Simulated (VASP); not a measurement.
# Which native defect does WC (Qusongite) form most easily?

Aim: formation energies of the vacancies and antisites of WC (Qusongite), in the two limits of its composition. The start is a cell from a database of measured crystal structures.

Program: VASP 6.6.1. Level of theory: PBEsol; plane waves and PAW (W, C), in the first sound run; inputs show where later runs differ. Results are calculated unless marked as measured.

## Step 1: The host crystal

Symmetry: P-6m2, No. 187, hexagonal system. Conventional cell: a = 2.907 Å, b = 2.907 Å, c = 2.837 Å, α = 90.00°, β = 90.00°, γ = 120.00°. Nearest to W lie 6 C at 2.20 Å. C has 6 W at 2.20 Å nearest. Farther neighbours are not listed.

Structure file:

```xyz
2
Lattice="2.9065 0.0000 0.0000 -1.4532 2.5171 0.0000 0.0000 0.0000 2.8366" Properties=species:S:1:pos:R:3 pbc="T T T"
W     0.0000    0.0000    0.0000
C     1.4533    0.8390    1.4183
```

## Step 2: The host at zero pressure

First cell and atoms are relaxed at a raised cutoff, so that later runs start from this functional's own cell.

INCAR

```
SYSTEM = WC
PREC = Accurate
ENCUT = 520
EDIFF = 1E-06
NELM = 120
ISMEAR = 0
SIGMA = 0.05
LREAL = .FALSE.
ALGO = Normal
GGA = PS
NBANDS = 11
LASPH = .TRUE.
LORBIT = 11
LWAVE = .FALSE.
LCHARG = .FALSE.
KPAR = 8
IBRION = 2
NSW = 40
ISIF = 3
EDIFFG = -0.02
POTIM = 0.4
```

POSCAR

```
WC
1.0
    2.9065000000      0.0000000000      0.0000000000
   -1.4532500000      2.5171028361      0.0000000000
    0.0000000000      0.0000000000      2.8366000000
W C
1 1
Direct
    0.0000000000      0.0000000000      0.0000000000
    0.6666666667      0.3333333333      0.5000000000
```

KPOINTS

```
Automatic mesh
0
Gamma
7 7 7
0 0 0
```

The projector-augmented-wave data sets are W and C (PBE family, release 64).

Run with:

```console
> mpirun -np 8 vasp_std
```

The log of the run:

```text
[banner, memory and clock lines left out]
running    8 mpi-ranks, on    1 nodes
 distrk:  each k-point on    1 cores,    8 groups
 distr:  one band on    1 cores,    1 groups

 POSCAR found type information on POSCAR W C
 POSCAR found :  2 types and       2 ions
|                                                                             |
|           W    W    AA    RRRRR   N    N  II  N    N   GGGG   !!!           |
|           W    W   A  A   R    R  NN   N  II  NN   N  G    G  !!!           |
|           W    W  A    A  R    R  N N  N  II  N N  N  G       !!!           |
|           W WW W  AAAAAA  RRRRR   N  N N  II  N  N N  G  GGG   !            |
|           WW  WW  A    A  R   R   N   NN  II  N   NN  G    G                |
|           W    W  A    A  R    R  N    N  II  N    N   GGGG   !!!           |
|                                                                             |
|     For optimal performance we recommend to set                             |
|       NCORE = 2 up to number-of-cores-per-socket                            |
|     NCORE specifies how many cores store one orbital (NPAR=cpu/NCORE).      |
|     This setting can greatly improve the performance of VASP for DFT.       |
|     The default, NCORE=1 might be grossly inefficient on modern             |
|     multi-core architectures or massively parallel machines. Do your        |
|     Unfortunately you need to use the default for GW and RPA                |
|     calculations (for HF NCORE is supported but not extensively tested      |
|     yet).                                                                   |
|                                                                             |

|                                                                             |
|               ----> ADVICE to this user running VASP <----                  |
|                                                                             |
|     You enforced a specific xc type in the INCAR file but a different       |
|     [... a line on the potential file left out ...]
|     I HOPE YOU KNOW WHAT YOU ARE DOING!                                     |
|                                                                             |

 LDA part: xc-table for (Slater+PW92), standard interpolation
 POSCAR, INCAR and KPOINTS ok, starting setup
 FFT: planning ... GRIDC
 FFT: planning ... GRID_SOFT
 FFT: planning ... GRID
 WAVECAR not read
 entering main loop
       N       E                     dE             d eps       ncg     rms          rms(c)
DAV:   1     0.201651690101E+02    0.20165E+02   -0.49851E+03   704   0.817E+02
DAV:   2    -0.250990236665E+02   -0.45264E+02   -0.43114E+02   832   0.198E+02
DAV:   3    -0.269452494649E+02   -0.18462E+01   -0.18290E+01   854   0.335E+01
DAV:   4    -0.269565593642E+02   -0.11310E-01   -0.11306E-01   776   0.302E+00
DAV:   5    -0.269566068130E+02   -0.47449E-04   -0.47448E-04   835   0.197E-01    0.345E+01
DAV:   6    -0.241085341670E+02    0.28481E+01   -0.12576E+01   835   0.216E+01    0.115E+01
DAV:   7    -0.240222343191E+02    0.86300E-01   -0.61819E-01   716   0.620E+00    0.841E+00
DAV:   8    -0.239800729067E+02    0.42161E-01   -0.11276E-01   776   0.249E+00    0.206E+00
DAV:   9    -0.239745389894E+02    0.55339E-02   -0.14412E-02   743   0.771E-01    0.120E-01
DAV:  10    -0.239744728238E+02    0.66166E-04   -0.10606E-03   813   0.276E-01    0.183E-01
DAV:  11    -0.239744453223E+02    0.27501E-04   -0.20432E-04   933   0.950E-02    0.192E-02
DAV:  12    -0.239744415014E+02    0.38209E-05   -0.96365E-06   767   0.225E-02    0.452E-03
DAV:  13    -0.239744411302E+02    0.37116E-06   -0.66223E-07   388   0.623E-03
   1 F= -.23974441E+02 E0= -.23974034E+02  d E =-.239744E+02
 curvature:   0.00 expect dE= 0.000E+00 dE for cont linesearch  0.000E+00
 trial: gam= 0.00000 g(F)=  0.186E-48 g(S)=  0.135E-01 ort = 0.000E+00 (trialstep = 0.100E+01)
 search vector abs. value=  0.135E-01
 bond charge predicted
       N       E                     dE             d eps       ncg     rms          rms(c)
DAV:   1    -0.239723151418E+02    0.21264E-02   -0.35682E-01   704   0.492E+00    0.218E+00
DAV:   2    -0.239678103246E+02    0.45048E-02   -0.34631E-03   827   0.518E-01    0.114E+00
DAV:   3    -0.239660481497E+02    0.17622E-02   -0.31705E-03   779   0.420E-01    0.326E-02
DAV:   4    -0.239660512902E+02   -0.31405E-05   -0.36529E-05   776   0.454E-02    0.211E-02
DAV:   5    -0.239660540998E+02   -0.28096E-05   -0.94305E-06   832   0.190E-02    0.372E-03
DAV:   6    -0.239660544076E+02   -0.30781E-06   -0.29874E-07   421   0.464E-03
   2 F= -.23966054E+02 E0= -.23965660E+02  d E =0.838672E-02
 trial-energy change:    0.008387  1 .order    0.008628   -0.013496    0.030752
 step:   0.3120(harm=  0.3050)  dis= 0.00000  next Energy=   -23.976554 (dE=-0.211E-02)
 bond charge predicted
       N       E                     dE             d eps       ncg     rms          rms(c)
DAV:   1    -0.239795760684E+02   -0.13522E-01   -0.16607E-01   704   0.332E+00    0.149E+00
DAV:   2    -0.239774307085E+02    0.21454E-02   -0.16242E-03   824   0.350E-01    0.793E-01
DAV:   3    -0.239765762827E+02    0.85443E-03   -0.15370E-03   770   0.289E-01    0.230E-02
DAV:   4    -0.239765764072E+02   -0.12448E-06   -0.18796E-05   779   0.323E-02    0.144E-02
DAV:   5    -0.239765755958E+02    0.81145E-06   -0.42212E-06   815   0.131E-02
   3 F= -.23976576E+02 E0= -.23976175E+02  d E =-.213447E-02
 curvature:  -0.15 expect dE=-0.147E-05 dE for cont linesearch -0.126E-07
 trial: gam=-0.00176 g(F)=  0.825E-49 g(S)=  0.966E-05 ort = 0.334E-04 (trialstep = 0.862E+00)
 search vector abs. value=  0.958E-05
 reached required accuracy - stopping structural energy minimisation
```

Run time: 7.8 s. Hardware: 8 MPI ranks of Intel Xeon Platinum 8259CL at 2.50GHz (Skylake/Cascade Lake), shared host; peak memory 1.2 GiB; 47 s of CPU time.

The logs omit lines about the potential files and the build; timing stands in the text.

OUTCAR, selected parts (step 2):

```text
ion  position               nearest neighbor table
   1  0.000  0.000  0.000-   2 2.20   2 2.20   2 2.20   2 2.20   2 2.20   2 2.20
   2  0.667  0.333  0.500-   1 2.20   1 2.20   1 2.20   1 2.20   1 2.20   1 2.20

  LATTYP: Found a hexagonal cell.
 ALAT       =     2.9065000000
 C/A-ratio  =     0.9759504559

 Subroutine GETGRP returns: Found 12 space group operations
 (whereof 12 operations were pure point group operations)

The static configuration has the point symmetry D_3h.

 Found     32 irreducible k-points:

   k-points           NKPTS =     32   k-points in BZ     NKDIM =     32   number of bands    NBANDS=     11

   dimension x,y,z NGX =    24 NGY =   24 NGZ =   24
   dimension x,y,z NGXF=    48 NGYF=   48 NGZF=   48

   ENCUT  =  520.0 eV  38.22 Ry    6.18 a.u.   5.40  5.40  5.27*2*pi/ulx,y,z

   NELECT =      10.0000    total number of electrons

 k-points in reciprocal lattice and weights: Automatic mesh
   0.00000000  0.00000000  0.00000000       0.003
   0.14285714  0.00000000  0.00000000       0.017
   0.28571429  0.00000000  0.00000000       0.017
   0.42857143 -0.00000000  0.00000000       0.017
   0.14285714  0.14285714  0.00000000       0.017
   0.28571429  0.14285714  0.00000000       0.035
   0.42857143  0.14285714  0.00000000       0.017
   0.28571429  0.28571429  0.00000000       0.017
   0.00000000  0.00000000  0.14285714       0.006
[...]
0.42857143  0.14285714  0.42857143       0.035
   0.28571429  0.28571429  0.42857143       0.035

 average (electrostatic) potential at core
       1 -36.9361       2 -46.2284

 E-fermi :   8.3600

 k-point     1 :       0.0000    0.0000    0.0000
  band No.  band energies     occupation
      1      -6.2263      2.00000
      2       3.8843      2.00000
      3       4.9031      2.00000
      4       4.9031      2.00000
      5       8.4306      0.04575
      6      11.4940      0.00000
      7      11.4940      0.00000
      8      13.9987      0.00000
      9      13.9987      0.00000
    ...

 k-point     2 :       0.1429    0.0000    0.0000
  band No.  band energies     occupation
      1      -5.7207      2.00000
      2       3.7228      2.00000
      3       4.5866      2.00000
      4       5.3981      2.00000
      5       7.1761      2.00000
      6      11.3105      0.00000
      7      12.8986      0.00000
      8      13.0458      0.00000
      9      13.6555      0.00000
     10      16.2888      0.00000
    ...

 k-point     3 :       0.2857    0.0000    0.0000
  band No.  band energies     occupation
      1      -4.4356      2.00000
      2       2.3463      2.00000
      3       5.0554      2.00000
      4       5.6125      2.00000
      5       6.6098      2.00000
      6      10.9237      0.00000
      7      11.9272      0.00000
      8      13.0825      0.00000
      9      14.5595      0.00000
     10      18.1744      0.00000
    ...

  Total       -0.0116817     -0.0116817      0.0150882      0.0000000     -0.0000000      0.0000000
  in kB       -0.9097259     -0.9097259      1.1750162      0.0000000     -0.0000000      0.0000000
  external PRESSURE =      -0.2148118 kB  Pullay stress =       0.0000000 kB

  energy-cutoff  :      520.00
  volume of cell :       20.57
      direct lattice vectors                 reciprocal lattice vectors
     2.898844734  0.000000000  0.000000000     0.344965009  0.199165641 -0.000000000
    -1.449422367  2.510473181  0.000000000    -0.000000000  0.398331282 -0.000000000
     0.000000000  0.000000000  2.826987799     0.000000000  0.000000000  0.353733398

 POSITION                                       TOTAL-FORCE (eV/Angst)
 -----------------------------------------------------------------------------------
     -1.44942      2.51047      0.00000         0.000000      0.000000      0.000000
      1.44942      0.83682      1.41349        -0.000000     -0.000000      0.000000
 -----------------------------------------------------------------------------------
    total drift:                               -0.000000      0.000000      0.000000

  FREE ENERGIE OF THE ION-ELECTRON SYSTEM (eV)
  ---------------------------------------------------
  free  energy   TOTEN  =       -23.9765755958 eV

  energy  without entropy=      -23.9757744574  energy(sigma->0) =      -23.97617503

 reached required accuracy - stopping structural energy minimisation

 total charge
# of ion       s       p       d       tot
------------------------------------------
    1        0.628   0.901   4.407   5.936
    2        0.850   1.564   0.000   2.414
--------------------------------------------------
tot          1.478   2.464   4.407   8.350

[... 3 further parts left out ...]
```

CONTCAR:

```
WC
   1.00000000000000
     2.8988447340092174    0.0000000000000000    0.0000000000000000
    -1.4494223670046087    2.5104731812792513    0.0000000000000000
     0.0000000000000000    0.0000000000000000    2.8269877987983509
  W               C
     1     1
Direct
     0.0000000000000000    1.0000000000000000    0.0000000000000000
     0.6666666667000030    0.3333333332999970    0.5000000000000000
```

The k-mesh is coarse for a metal. The PAW data sets were made with PBE, which is usual practice but a small mismatch for other functionals. The data set W keeps the semicore shell frozen, which is cheaper and a little less accurate. The run keeps the 12 symmetry operations of its start, so it cannot find a distortion of lower symmetry.

Relaxation path:

```csv
step,energy less that of the first step (eV),largest force (eV/Å),pressure (GPa),volume (Å³)
1,0.0000,0.0000,-3.70,20.75
2,0.0084,0.0000,8.63,20.18
3,-0.0021,0.0000,-0.02,20.57
```

```csv
"conventional cell, symmetrised",before,after,change
a (Å),2.907,2.899,-0.3 %
b (Å),2.907,2.899,-0.3 %
c (Å),2.837,2.827,-0.3 %
volume (Å³/atom),10.38,10.29,-0.9 %
```

Final coordinates:

```xyz
2
Lattice="2.8988 0.0000 0.0000 -1.4494 2.5105 0.0000 0.0000 0.0000 2.8270" Properties=species:S:1:pos:R:3 pbc="T T T"
W     0.0000    0.0000    0.0000
C     1.4494    0.8368    1.4135
```

Numbers from this step:

- electronic cycles: 24
- electrons: 10
- free energy (TOTEN): -23.98 eV
- energy at zero smearing: -23.98 eV
- Fermi energy: 8.36 eV
- metallic: yes

The run ended after 3 ionic steps, 0.002 eV below its first step, once forces and stress met EDIFFG = -0.02.

(Continued in part 2 of 7.)

[Lines on the potential files, build, host, timing and source positions are cut from VASP's logs without a mark.]

[Logs are printed without paths, hosts, clocks, repeated set-up lines and the standing remarks that a program may print on its own settings, such as how far it seeks lower states.]

[Hosts, paths, dates, database ids (printed as entryN), source tags and the programs' standing remarks are cut or masked in the printed files.]

[Runs that stopped without an error message from VASP are left out.]

[In band tables of VASP the shares of atoms and orbitals are scaled to a sum of 1 inside the atoms' spheres.]
